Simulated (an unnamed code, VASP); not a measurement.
# HgS: VASP beside the unnamed code, part 2 of 3

Aim: how closely do two programs agree when they are given the same cell, functional and k mesh?

VASP 6.6.1 and the unnamed code.

So far: The starting structure; VASP: electric field gradients, LDA.

## (3) the unnamed code: electric field gradients, LDA

Level of this step: the unnamed code beside VASP: Kohn-Sham DFT, plane waves, LDA (unnamed code).

The unnamed code runs on its default PAW (the set named soft_2) files.

The same cell, functional (in two slightly different forms), mesh and smearing now go to the unnamed code, which takes its cutoff from its data sets.

File input.yaml:

```yaml
crystal:
  lattice:
    - [4.4307081365, 0.0, 0.0]
    - [-2.2153540683, 3.837105803, 0.0]
    - [0.0, 0.0, 9.745591]
  atoms:
    - { symbol: Hg, position: [0.231062566, 0.0, 0.66666667] }
    - { symbol: Hg, position: [0.768937434, 0.768937434, 0.0] }
    - { symbol: Hg, position: [0.0, 0.231062566, 0.33333333] }
    - { symbol: S, position: [0.552578137, 0.0, 0.16666667] }
    - { symbol: S, position: [0.447421863, 0.447421863, 0.5] }
    - { symbol: S, position: [0.0, 0.552578137, 0.83333333] }
hamiltonian:
  xc: lda
  pseudopotentials: { kind: paw }
kpoints:
  mp_grid: { grid: [9, 9, 4] }
scf:
  occupations: { method: fermi_dirac, width: 0.05 }
  n_extra_bands: 5
output:
  forces: true
  stress: true
  eigenvalues: true
  efg: {}
  write_density: true
  write_potential: true
  elf: true
  volumetric_format: npy
```

The run is started by

```
$ dft run input.yaml --threads 4 --pin off --max-ram 9216MiB --backend cpu --events-out ev --progress --plain --runs-dir out
```

Numbers of over 12 decimals in the logs are rounded to 6 here.

Log:

```text
scf.n_extra_bands = 5 over 39 filled bands (N_el = 78.0): the run solves 44 bands
Hg: output.efg is read without spin–orbit coupling, which moves field gradients at and beside such atoms by some per cent and up to a factor of two; PAW files take it under magnetization.noncollinear and magnetization.spin_orbit
Engine: dft, aarch64-unknown-linux-gnu
Pseudopotentials: kind: paw
Pseudopotential: Hg, paw, valence charge 20, recommended cutoff 420 eV (normal), Hg.paw
Pseudopotential: S, paw, valence charge 6, recommended cutoff 420 eV (normal), S.paw
Functional definition: SPW92
  exchange = slater_x
  correlation = pw_c
Crystal: 6 atoms, lattice volume = 165.686 Å³
Basis set: ecut = 420 eV, 3267 PW (Γ)
Bands: 44, of which v1, the nominal top of the filled ones, is band 39 counted from 1 (38 counted from 0)
Symmetry: 6 space group operations
Space group: P3221 (ITA 154), of the structure as read, at distance tolerance 5.5e-5 Å
k-points: 43 of 324 (time reversal used)
Non-local potential: Hg, projectors of the file, l = 0: 3, l = 1: 2, l = 2: 2, l = 3: 1
Non-local potential: S, projectors of the file, l = 0: 2, l = 1: 2, l = 2: 2
PAW form: soft (Blöchl's): semilocal exchange-correlation on the pseudo side does not see the compensation charge
PAW frozen core: Hg, regenerated for the run's functional, and the local potential with it (the file was generated under x = pbe(κ = 0.804, μ = 0.219515), c = pbe(β = 0.066725))
PAW frozen core: S, regenerated for the run's functional, and the local potential with it (the file was generated under x = pbe(κ = 0.804, μ = 0.219515), c = pbe(β = 0.066725))
PAW one-centre angular grid: Hg, 590 points (default); XC on 64 Gauss nodes
PAW one-centre angular grid: S, 110 points (default); XC on 64 Gauss nodes
Initial density: superposition of atomic densities (neutral atoms: chi_scale 0, normalization atom), corrected by the library's trained network
Initial wavefunctions: pseudopotential atomic-orbital guess
Functional: x = slater, c = lda
SCF iter   1: F=—  HF=-43176.435890 eV  |F-HF|=—  |Δ(HF+E_count)|=         —  Δρ=5.48e-3  dr2=5.73e-2  ethr=1.77e-3  ⟨swp⟩=6.4  Hψ=7499  notcnv=0
preconditioner: auto → Resta (q_TF=auto, 2.406 Å⁻¹)  ε∞=6.6  [insulator: Δε(μ)=1.675 eV  Ē_g=8.932 eV  σ=0.050 eV  W_gap=1.00  n_scr=36 (ndim 8)  ℏωp=21.2 eV  f_vac=0.082  D(μ)=0.00/eV (n_scr^D=0)  ε∞_Penn≈6.6]
SCF iter   2: F=—  HF=-43176.422012 eV  |F-HF|=—  |Δ(HF+E_count)|=   1.39e-2  Δρ=2.86e-3  dr2=1.53e-2  ethr=7.34e-5  ⟨swp⟩=1.3  Hψ=2256  notcnv=0  defer=1
SCF iter   3: F=—  HF=-43176.417453 eV  |F-HF|=—  |Δ(HF+E_count)|=   4.56e-3  Δρ=4.66e-4  dr2=5.23e-4  ethr=1.96e-5  ⟨swp⟩=2.0  Hψ=2234  notcnv=0  defer=2
SCF iter   4: F=—  HF=-43176.417463 eV  |F-HF|=—  |Δ(HF+E_count)|=   1.04e-5  Δρ=1.82e-4  dr2=6.10e-5  ethr=6.71e-7  ⟨swp⟩=2.5  Hψ=3054  notcnv=0  defer=2
SCF iter   5: F=—  HF=-43176.417494 eV  |F-HF|=—  |Δ(HF+E_count)|=   3.06e-5  Δρ=5.55e-5  dr2=6.95e-6  ethr=7.82e-8  ⟨swp⟩=2.0  Hψ=3043  notcnv=0  defer=2
SCF iter   6: F=—  HF=-43176.417496 eV  |F-HF|=—  |Δ(HF+E_count)|=   2.03e-6  Δρ=1.28e-5  dr2=3.52e-7  ethr=8.91e-9  ⟨swp⟩=2.8  Hψ=3285  notcnv=0  defer=2
SCF iter   7: F=-43176.417496 eV  HF=-43176.417496 eV  |F-HF|=5.15e-9  |Δ(HF+E_count)|=   1.94e-7  Δρ=2.64e-6  dr2=1.59e-8  ethr=1.28e-10  ⟨swp⟩=11.8  Hψ=12474  notcnv=0
SCF 1 converged in 7 iterations: F = -43176.417496 eV  dr2 = 1.59e-8
  greatest PAW one-centre occupation: 1.000 electrons in one spin orbital (limit 2), on the Hg atom at site 2 (counted from 0), in its partial waves of l = 0
SCF converged after 7 iterations
Free energy (F): -43176.417496 eV
Harris-Foulkes:  -43176.417496 eV  (|F-HF|=5.15e-9)
Internal energy: -43176.417496 eV  (E = F + TS)
E sigma→0 (E₀):  -43176.417496 eV
Fermi energy:    7.133924 eV
--- Per-component energies (eV) ---
  E_band       = -1614.733109
  E_kinetic    = 2125.479501
  E_local      = -10713.641508  (includes V_loc(G=0)·N_el)
  E_nonlocal   = 329.690696
  E_hartree    = 4522.173181
  E_xc         = -940.637573
  E_vxc        = -1042.702885  (∫ρ·V_xc dr)
  E_paw        = -30670.945395  (= ΣΔE_a)
  E_vpaw       = -1357.905181  (= ΣTr[D̂ρ^β])
  E_aug_tail   = 0.002506  (compensation charges beyond the density's cutoff)
  E_ewald      = -7830.726776
  E_core_change = 2.187871  (= ΣΔE_core)
  E_smearing   = -0.000000  (= −TS)
  E_closure    = -0.000000  (closes the sum)
  Σ components = -43176.417496   (vs F -43176.417496, Δ=0.00e0)
--- Forces (eV/Å), atoms counted from 1 ---
  atom   1  Hg    -0.01244425    -0.00000000    -0.00000000
  atom   2  Hg     0.00622212     0.01077703    -0.00000000
  atom   3  Hg     0.00622212    -0.01077703     0.00000000
  atom   4  S      0.24844326     0.00000000     0.00000000
  atom   5  S     -0.12422163    -0.21515818    -0.00000000
  atom   6  S     -0.12422163     0.21515818    -0.00000000
  max |Σ_I F_I| component: 9.25e-17 eV/Å
--- Stress (GPa, compression-positive) ---
       -3.698199      -0.000000       0.000000
       -0.000000      -3.698199       0.000000
        0.000000       0.000000      -4.556510
  P = ⅓ Tr σ = -3.9843 GPa (-39.843 kbar)
--- PAW observables at the nuclei: V_zz in 10²¹ V/m², potentials from the cell's mean, atoms counted from 1 ---
  atom   1  Hg V_zz =   -56.931268   η = 0.0363   by run symmetry: allowed
            electrostatic potential = -16786.834368 V   contact ρ = none
  atom   2  Hg V_zz =   -56.931268   η = 0.0363   by run symmetry: allowed
            electrostatic potential = -16786.834368 V   contact ρ = none
  atom   3  Hg V_zz =   -56.931268   η = 0.0363   by run symmetry: allowed
            electrostatic potential = -16786.834368 V   contact ρ = none
  atom   4  S  V_zz =   -15.872836   η = 0.4009   by run symmetry: allowed
            electrostatic potential = -1633.738367 V   contact ρ = none
  atom   5  S  V_zz =   -15.872836   η = 0.4009   by run symmetry: allowed
            electrostatic potential = -1633.738367 V   contact ρ = none
  atom   6  S  V_zz =   -15.872836   η = 0.4009   by run symmetry: allowed
            electrostatic potential = -1633.738367 V   contact ρ = none
--- Band table (eV; the first three rows and the last of 43) ---
  k-point 0: bands = [... 35 lower, 4.9524, 6.1099, 6.1736, 6.1736, 7.9220, 9.5429, 9.5429, 10.7696, ... 1 higher]
  k-point 1: bands = [... 35 lower, 4.9965, 6.1253, 6.1460, 6.2109, 8.1429, 9.2826, 9.3202, 10.7458, ... 1 higher]
  k-point 2: bands = [... 35 lower, 5.0293, 6.1035, 6.2023, 6.2023, 8.6904, 8.6904, 9.1727, 10.7965, ... 1 higher]
  k-point 42: bands = [... 35 lower, 4.3979, 4.8877, 4.8877, 5.6137, 9.2500, 9.6268, 9.6268, 10.8784, ... 1 higher]
```

Run time: 9 s. Hardware: 4 threads of Arm Neoverse V2, shared host; peak memory 0.55 GiB.

Reading the cycles: dr2 is the Hartree energy of the density residual (eV), the measure of convergence; HF is the Harris–Foulkes estimate of the energy, which meets the free energy F at convergence.

The run ends at a pressure of -3.98 GPa, with forces up to 0.25 eV/Å.

## (4) Differences

Known differences besides the potentials themselves: the two LDA forms differ slightly; the unnamed code adds the response of the frozen cores to the gradients, VASP leaves it out; the data sets hold 78 valence electrons in the unnamed code (default PAW (the set named soft_2) files) and 54 in VASP; the cutoff is 420 eV in the unnamed code and 400 eV in VASP; VASP's log shows a relativistic correction to its local exchange, the unnamed code's none. Total energies have different zeros and are not compared.

Compared:

```tsv
quantity	unnamed code	VASP	difference
pressure (GPa)	-3.98	-3.29	-0.69
gap on the k mesh (eV)	1.711	1.731	-0.020
Vzz at Hg1 (V/Å²)	-569.3	-781.0	+211.7
Vzz at Hg2 (V/Å²)	-569.3	-781.0	+211.7
Vzz at Hg3 (V/Å²)	-569.3	-781.0	+211.7
Vzz at S4 (V/Å²)	-158.7	-153.2	-5.5
Vzz at S5 (V/Å²)	-158.7	-153.2	-5.5
Vzz at S6 (V/Å²)	-158.7	-153.2	-5.5
```

Forces (eV/Å; atoms numbered as in POSCAR):

```tsv
atom	unnamed code x, y, z	VASP x, y, z
Hg1	-0.012, 0.000, 0.000	-0.002, 0.000, 0.000
Hg2	0.006, 0.011, 0.000	0.001, 0.002, 0.000
Hg3	0.006, -0.011, 0.000	0.001, -0.002, 0.000
S4	0.248, 0.000, 0.000	0.073, 0.000, 0.000
S5	-0.124, -0.215, 0.000	-0.037, -0.063, 0.000
S6	-0.124, 0.215, 0.000	-0.037, 0.063, 0.000
```

The forces differ by 72 meV/Å r.m.s., where the r.m.s. force is 0.102 eV/Å in the unnamed code and 0.030 eV/Å in VASP: the cell lies near the minimum of VASP, so a percentage would say little (all taken over all components). A gap on the mesh is an upper bound, since the band edges may lie between its points; neither run holds spin-orbit coupling, which can move the band edges of a compound of Hg.

## (5) What the set-up changes

Further runs change the set-up of one program: the unnamed code's method, potentials or start, or VASP's data sets, cutoff or form of LDA. The table gives the unnamed code less VASP for each quantity, since a change that brings one quantity closer may part another.

```tsv
run	r.m.s. force difference (meV/Å)	pressure (GPa)	gap on the k mesh (eV)	Vzz at Hg1 (V/Å²)	Vzz at Hg2 (V/Å²)	Vzz at Hg3 (V/Å²)
as above	72	-0.69	-0.020	212	212	212
cores kept as stored	66	-0.63	-0.018	194	194	194
The unnamed code's larger PAW set (cutoff 1000 eV)	71	-0.68	-0.013	128	128	128
```

Wall times of the further runs, in the table's order: the unnamed code 8.6 s and the unnamed code 19 s, on 4 threads of Arm Neoverse V2, shared host.

## (6) VASP: electric field gradients, PBE

Field gradients test the density near the nuclei, where the PAW reconstruction matters most.

File INCAR:

```
SYSTEM = HgS
PREC = Accurate
ENCUT = 400
EDIFF = 1E-07
NELM = 100
ISMEAR = -1
SIGMA = 0.05
LREAL = .FALSE.
ALGO = Normal
GGA = PE
NBANDS = 33
LORBIT = 11
LWAVE = .FALSE.
LCHARG = .FALSE.
KPAR = 2
LEFG = .TRUE.
ICORELEVEL = 1
LASPH = .TRUE.
```

File POSCAR:

```
HgS
1.0
    4.4307081365      0.0000000000      0.0000000000
   -2.2153540683      3.8371058030      0.0000000000
    0.0000000000      0.0000000000      9.7455910000
Hg S
3 3
Direct
    0.2310625660      0.0000000000      0.6666666700
    0.7689374340      0.7689374340      0.0000000000
    0.0000000000      0.2310625660      0.3333333300
    0.5525781370      0.0000000000      0.1666666700
    0.4474218630      0.4474218630      0.5000000000
    0.0000000000      0.5525781370      0.8333333300
```

File KPOINTS:

```
Automatic mesh
0
Gamma
9 9 4
0 0 0
```

PAW data sets: Hg and S (PBE family, release 64).

The run is started by

```
$ mpirun -np 2 vasp_std
```

Log:

```text
[banner, memory and clock lines left out]
running    2 mpi-ranks, on    1 nodes
[...]
LDA part: xc-table for (Slater+PW92), standard interpolation
 POSCAR, INCAR and KPOINTS ok, starting setup
[...]
entering main loop
       N       E                     dE             d eps       ncg     rms          rms(c)
DAV:   1     0.340321048217E+03    0.34032E+03   -0.21978E+04  2838   0.120E+03
DAV:   2     0.487847371295E+01   -0.33544E+03   -0.32692E+03  3204   0.317E+02
DAV:   3    -0.153156772528E+02   -0.20194E+02   -0.20076E+02  3406   0.763E+01
DAV:   4    -0.155749400753E+02   -0.25926E+00   -0.25892E+00  3204   0.891E+00
[...]
DAV:  15    -0.136680752420E+02   -0.20570E-06   -0.27511E-06  3330   0.862E-03    0.272E-03
DAV:  16    -0.136680751334E+02    0.10860E-06   -0.16877E-07  1791   0.293E-03    0.150E-03
DAV:  17    -0.136680750576E+02    0.75757E-07   -0.25455E-08  1488   0.968E-04
ion   1
     0.0000000    -0.0000000     9.5138551    -2.4647411    -0.0000000     4.7685643
[...]
0.0000000   -55.4875766    51.8530261   -36.6681577   -89.8120757    32.0357673
     0.0000369   -55.4874174    51.8528769   -36.6680519   -89.8118174    32.0356753
     0.0000508   -55.4873206    51.8527863   -36.6679877   -89.8116605    32.0356195
     0.0000700   -55.4871598    51.8526358   -36.6678809   -89.8113997    32.0355266
     0.0000964   -55.4868946    51.8523875   -36.6677048   -89.8109696    32.0353735

ion   6
     0.0000000     3.3982342     3.0972605    -2.1123021     5.3646125     1.9619714
     0.0000369     3.3982342     3.0972605    -2.1123021     5.3646125     1.9619714
     0.0000508     3.3982342     3.0972605    -2.1123021     5.3646125     1.9619714
     0.0000700     3.3982342     3.0972604    -2.1123021     5.3646124     1.9619714
     0.0000964     3.3982341     3.0972604    -2.1123021     5.3646123     1.9619714

     0.0000000    55.4875766    51.8530261   -36.6681577    89.8120757    32.0357673
     0.0000369    55.4874174    51.8528769   -36.6680519    89.8118174    32.0356753
     0.0000508    55.4873206    51.8527863   -36.6679877    89.8116605    32.0356195
     0.0000700    55.4871598    51.8526358   -36.6678809    89.8113996    32.0355266
     0.0000964    55.4868946    51.8523875   -36.6677048    89.8109696    32.0353735

   1 F= -.13668075E+02 E0= -.13668075E+02  d E =-.535458E-09
```

OUTCAR, selected parts (step 6):

```text
  Total        0.8778546      0.8778546      1.3202140     -0.0000000      0.0000000      0.0000000
  in kB        8.4888341      8.4888341     12.7664400     -0.0000000      0.0000000      0.0000000
  external PRESSURE =       9.9147028 kB  Pullay stress =       0.0000000 kB

 POSITION                                       TOTAL-FORCE (eV/Angst)
 -----------------------------------------------------------------------------------
      1.02377      0.00000      6.49706         0.009980     -0.000000      0.000000
      1.70347      2.95049      0.00000        -0.004990     -0.008643      0.000000
     -0.51189      0.88661      3.24853        -0.004990      0.008643      0.000000
      2.44831      0.00000      1.62427        -0.216528     -0.000000      0.000000
      0.99120      1.71681      4.87280         0.108264      0.187519      0.000000
     -1.22416      2.12030      8.12133         0.108264     -0.187519     -0.000000
 -----------------------------------------------------------------------------------
    total drift:                               -0.000005      0.000044     -0.000000

  FREE ENERGIE OF THE ION-ELECTRON SYSTEM (eV)
  ---------------------------------------------------
  free  energy   TOTEN  =       -13.6680750576 eV

  energy  without entropy=      -13.6680750571  energy(sigma->0) =      -13.66807506

[... 2 parts as in an earlier step ...]

[... 1 further part left out ...]
[key lines of the parts left out:]
E-fermi :   1.8800
```

The run ends at a pressure of 0.99 GPa, with forces up to 0.22 eV/Å.

## (7) the unnamed code: electric field gradients, PBE

The same cell, functional, mesh and smearing now go to the unnamed code, which takes its cutoff from its data sets.

Edit input.yaml of step 3 so:

```diff
@@ -13,3 +13,3 @@
 hamiltonian:
-  xc: lda
+  xc: pbe
   pseudopotentials: { kind: paw }
```

The run is started by

```
$ dft run input.yaml --threads 4 --pin off --max-ram 9216MiB --backend cpu --events-out ev --progress --plain --runs-dir out
```

Log:

```text
[...]
Crystal: 6 atoms, lattice volume = 165.686 Å³
Basis set: ecut = 420 eV, 3267 PW (Γ), exchange–correlation on 60×60×144 points (8 copies of the dense FFT grid, shifted against one another)
Bands: 44, of which v1, the nominal top of the filled ones, is band 39 counted from 1 (38 counted from 0)
Symmetry: 6 space group operations
[...]
k-point 0: bands = [... 35 lower, 5.2583, 6.3879, 6.4542, 6.4542, 8.3518, 10.0317, 10.0317, 11.2232, ... 1 higher]
  k-point 1: bands = [... 35 lower, 5.3028, 6.4043, 6.4251, 6.4923, 8.5749, 9.7269, 9.8513, 11.1652, ... 1 higher]
  k-point 2: bands = [... 35 lower, 5.3408, 6.3817, 6.4831, 6.4831, 9.1252, 9.1252, 9.7118, 11.2117, ... 1 higher]
  k-point 42: bands = [... 35 lower, 4.7290, 5.2280, 5.2280, 5.9398, 9.6774, 10.0492, 10.0492, 11.3763, ... 1 higher]
[key lines of the parts left out:]
SCF converged after 6 iterations
Free energy (F): -44147.464779 eV
Fermi energy:    7.492471 eV
P = ⅓ Tr σ = 0.6417 GPa (6.417 kbar)
```

Elapsed: 9 s, on 4 threads; peak memory 0.6 GiB; 34 s of CPU time.

The run ends at a pressure of 0.64 GPa, with forces up to 0.12 eV/Å.

## (8) Comparison

Compared:

```tsv
quantity	unnamed code	VASP	difference
pressure (GPa)	0.64	0.99	-0.35
gap on the k mesh (eV)	1.859	1.877	-0.018
Vzz at Hg1 (V/Å²)	-602.1	-783.3	+181.2
Vzz at Hg2 (V/Å²)	-602.1	-783.3	+181.2
Vzz at Hg3 (V/Å²)	-602.1	-783.3	+181.2
Vzz at S4 (V/Å²)	-159.3	-156.2	-3.1
Vzz at S5 (V/Å²)	-159.3	-156.2	-3.1
Vzz at S6 (V/Å²)	-159.3	-156.2	-3.1
```

Forces (eV/Å; atoms numbered as in POSCAR):

```tsv
atom	unnamed code x, y, z	VASP x, y, z
Hg1	0.006, 0.000, 0.000	0.010, 0.000, 0.000
Hg2	-0.003, -0.005, 0.000	-0.005, -0.009, 0.000
Hg3	-0.003, 0.005, 0.000	-0.005, 0.009, 0.000
S4	-0.122, 0.000, 0.000	-0.217, 0.000, 0.000
S5	0.061, 0.106, 0.000	0.108, 0.188, 0.000
S6	0.061, -0.106, 0.000	0.108, -0.188, 0.000
```

The forces differ by 39 meV/Å r.m.s., which is 43.6 % of the r.m.s. force of 0.09 eV/Å (both taken over all components). A gap on the mesh is an upper bound, since the band edges may lie between its points; neither run holds spin-orbit coupling, which can move the band edges of a compound of Hg.

## (9) Further runs

Further runs change the set-up of one program: the unnamed code's method, potentials or start, or VASP's data sets, cutoff or form of LDA. The table gives the unnamed code less VASP for each quantity, since a change that brings one quantity closer may part another.

```tsv
run	r.m.s. force difference (meV/Å)	pressure (GPa)	gap on the k mesh (eV)	Vzz at Hg1 (V/Å²)	Vzz at Hg2 (V/Å²)	Vzz at Hg3 (V/Å²)
as above	39	-0.35	-0.018	181	181	181
cores kept as stored	39	-0.35	-0.018	167	167	167
The unnamed code's larger PAW set (cutoff 1000 eV)	37	-0.32	-0.011	92	92	92
```

Wall times of the further runs, in the table's order: the unnamed code 5.8 s and the unnamed code 20 s, on 4 threads of Arm Neoverse V2, shared host.

(Part 2 of 3 ends here.)

[Lines on the potential files, build, host, timing and source positions are cut from VASP's logs without a mark.]

[Logs are printed without paths, hosts, clocks, repeated set-up lines and the standing remarks that a program may print on its own settings, such as how far it seeks lower states.]

[Hosts, paths, dates, database ids (printed as entryN), source tags and the programs' standing remarks are cut or masked in the printed files.]
